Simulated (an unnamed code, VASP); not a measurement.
# Cross-check of LaS between VASP and the unnamed code, part 2 of 2

Aim: how closely do two programs agree when they are given the same cell, functional and k mesh?

VASP 6.6.1 and the unnamed code.

So far: Set-up; the unnamed code: zone-centre phonons, PBEsol with D3(BJ); VASP: zone-centre phonons, PBEsol with D3(BJ).

## (4) Differences

Known differences besides the PAW data sets themselves: the cutoff is 420 eV in the unnamed code and 450 eV in VASP; the unnamed code makes its cores anew for this functional, VASP keeps those of its PBE data sets; VASP leaves aspherical gradient terms in its spheres out (LASPH is not set), the unnamed code keeps them; the unnamed code takes the dispersion share of the force constants at frozen C6 weights, VASP differentiates the full forces; VASP uses finite displacements, the unnamed code perturbation theory. Total energies have different zeros and are not compared.

Compared:

| quantity | unnamed code | VASP | difference |
| --- | --- | --- | --- |
| mode 4 to 6 (cm⁻¹) | 284.7 | 284.6 | +0.03 % |

## (5) VASP: zone-centre phonons, r2SCAN

Second derivatives magnify differences that forces hide, and they need a tight electronic threshold. The cell compared in this pair holds 50.90 Å³, against 47.24 Å³ for the pair before.

INCAR reads:

```
SYSTEM = LaS
PREC = Accurate
ENCUT = 450
EDIFF = 1E-08
NELM = 100
ISMEAR = 1
SIGMA = 0.15
LREAL = .FALSE.
ALGO = Normal
METAGGA = R2SCAN
LASPH = .TRUE.
NBANDS = 14
LORBIT = 11
LWAVE = .FALSE.
LCHARG = .FALSE.
KPAR = 2
IBRION = 6
NFREE = 2
POTIM = 0.015
NSW = 1
ISIF = 2
```

POSCAR reads:

```
LaS
1.0
    0.0000000000      2.9413704519      2.9413704519
    2.9413704519      0.0000000000      2.9413704519
    2.9413704519      2.9413704519      0.0000000000
La S
1 1
Direct
    0.0000000000      0.0000000000      0.0000000000
    0.5000000000      0.5000000000      0.5000000000
```

KPOINTS reads:

```
Automatic mesh
0
Gamma
10 10 10
0 0 0
```

Potentials, in the order of the species: La and S (PBE family, release 64).

Started as:

```
$ mpirun -np 2 vasp_std
```

Numbers of over 12 decimals in the logs are rounded to 6 here.

The program printed:

```text
[banner, memory and clock lines left out]
running    2 mpi-ranks, on    1 nodes
[...]
[... a notice as in an earlier step ...]

 LDA part: xc-table for (None), standard interpolation
 POSCAR, INCAR and KPOINTS ok, starting setup
[...]
entering main loop
       N       E                     dE             d eps       ncg     rms          rms(c)
DAV:   1     0.115252868821E+03    0.11525E+03   -0.57465E+03  1316   0.145E+03
DAV:   2    -0.311949331731E+02   -0.14645E+03   -0.14044E+03  1812   0.239E+02
DAV:   3    -0.464175101181E+02   -0.15223E+02   -0.14625E+02  2072   0.109E+02
DAV:   4    -0.471651768605E+02   -0.74767E+00   -0.71829E+00  2358   0.201E+01
[...]
DAV:  16    -0.426297241237E+02    0.54418E-07   -0.70151E-07  2254   0.827E-03    0.811E-04
DAV:  17    -0.426297241614E+02   -0.37709E-07   -0.69347E-08  2152   0.185E-03    0.503E-04
DAV:  18    -0.426297241650E+02   -0.35354E-08   -0.22232E-08  1828   0.122E-03
   1 F= -.42629724E+02 E0= -.42630303E+02  d E =0.173670E-02
[... from here on, the cycles between the ionic steps are left out ...]
   2 F= -.42628956E+02 E0= -.42629537E+02  d E =0.174201E-02
   3 F= -.42628963E+02 E0= -.42629543E+02  d E =0.174024E-02
   4 F= -.42629002E+02 E0= -.42629580E+02  d E =0.173412E-02
   5 F= -.42629002E+02 E0= -.42629580E+02  d E =0.173412E-02
 Finite differences progress:
  Degree of freedom:   2/  2
  Displacement:        2/  2
  Total:               4/  4
```

OUTCAR, selected parts (step 5):

```text
  Total        0.0059263      0.0001294      0.0001294      0.0000000      0.0000000      0.0000000
  in kB        0.1865593      0.0040737      0.0040737      0.0000000      0.0000000      0.0000000
  external PRESSURE =       0.0649022 kB  Pullay stress =       0.0000000 kB

 POSITION                                       TOTAL-FORCE (eV/Angst)
 -----------------------------------------------------------------------------------
      0.00000      0.00000      0.00000        -0.095974      0.000000      0.000000
      2.92637      2.94137      2.94137         0.095974      0.000000      0.000000
 -----------------------------------------------------------------------------------
    total drift:                                0.000639      0.000000      0.000000

  FREE ENERGIE OF THE ION-ELECTRON SYSTEM (eV)
  ---------------------------------------------------
  free  energy   TOTEN  =       -42.6290017692 eV

  energy  without entropy=      -42.6307358909  energy(sigma->0) =      -42.62957981

[... 1 part as in an earlier step ...]

[... 2 further parts left out ...]
[key lines of the parts left out:]
E-fermi :   9.0543
```

## (6) the unnamed code: zone-centre phonons, r2SCAN

The same cell, functional, mesh and smearing now go to the unnamed code, which takes its cutoff from its data sets.

input.yaml reads:

```yaml
crystal:
  lattice:
    - [0.0, 2.9413704519, 2.9413704519]
    - [2.9413704519, 0.0, 2.9413704519]
    - [2.9413704519, 2.9413704519, 0.0]
  atoms:
    - { symbol: La, position: [0.0, 0.0, 0.0] }
    - { symbol: S, position: [0.5, 0.5, 0.5] }
hamiltonian:
  xc: r2scan
  pseudopotentials: { kind: paw }
kpoints:
  mp_grid: { grid: [10, 10, 10] }
scf:
  occupations: { method: methfessel_paxton, width: 0.15 }
phonons:
  method: dfpt
  qpoints: [[0, 0, 0]]
```

Started as:

```
$ dft run input.yaml --threads 4 --pin off --max-ram 9216MiB --backend cpu --events-out ev --progress --plain --runs-dir out
```

The program printed:

```text
[...]
Crystal: 2 atoms, lattice volume = 50.895 Å³
Basis set: ecut = 500 eV, 1291 PW (Γ), exchange–correlation on 160×160×160 points (125 copies of the dense FFT grid, shifted against one another)
Bands: 13, of which v1, the nominal top of the filled ones, is band 9 counted from 1 (8 counted from 0)
Symmetry: 48 space group operations
k-points: 102 of 1000 (irreducible under 8 space group operations, time reversal used)
[...]
k-point 2: bands = [... 5 lower, 7.0762, 7.4634, 7.4634, 11.9744, 12.5080, 12.5080, 13.5566, 13.5566]
  k-point 101: bands = [... 5 lower, 6.7733, 7.5956, 7.6524, 11.6161, 12.8586, 13.6577, 13.6959, 13.7230]
[...]
ASR residual: 3.071e-4 → 0.000e0 eV/Å²; symmetrization residual: 1.600e-6 eV/Å²
  ASR residual per site (eV/Å²): 2.31e-5 3.07e-4
  Γ frequencies (cm⁻¹): 0.00 0.00 0.00 259.51 259.51 259.51
[...]
--- Phonons (arbitrary-q DFPT): 1 explicit q-point ---
[...]
[key lines of the parts left out:]
SCF converged after 9 iterations
Free energy (F): -7175.360440 eV
Fermi energy:    11.825885 eV
```

Wall time 18 s (4 threads of Arm Neoverse V2, shared host); peak memory 1.4 GiB; 65 s of CPU time.

## (7) Comparison

What differs besides the data sets and the points named for the pairs above, as far as they apply: VASP keeps PBE cores, the unnamed code makes them for the functional; the cutoff is 500 eV in the unnamed code and 450 eV in VASP. Total energies have different zeros and are not compared.

Both answers:

| quantity | unnamed code | VASP | difference |
| --- | --- | --- | --- |
| mode 4 to 6 (cm⁻¹) | 259.5 | 257.4 | +0.80 % |

## (8) What came out

```
difference in mode 4 to 6 (zone-centre phonons, PBEsol with D3(BJ)) : 0.030 %
difference in mode 4 to 6 (zone-centre phonons, r2SCAN)             : 0.80 %
```

What this shows: The difference in mode 4 to 6 is 0.80 % (zone-centre phonons, r2SCAN), within the 3 % picked in this series as the mark of a large difference. Differences of this kind measure data sets and numerical settings, not the functional's error against experiment.

[Lines on the potential files, build, host, timing and source positions are cut from VASP's logs without a mark.]

[Logs are printed without paths, hosts, clocks, repeated set-up lines and the standing remarks that a program may print on its own settings, such as how far it seeks lower states.]

[Hosts, paths, dates, database ids (printed as entryN), source tags and the programs' standing remarks are cut or masked in the printed files.]
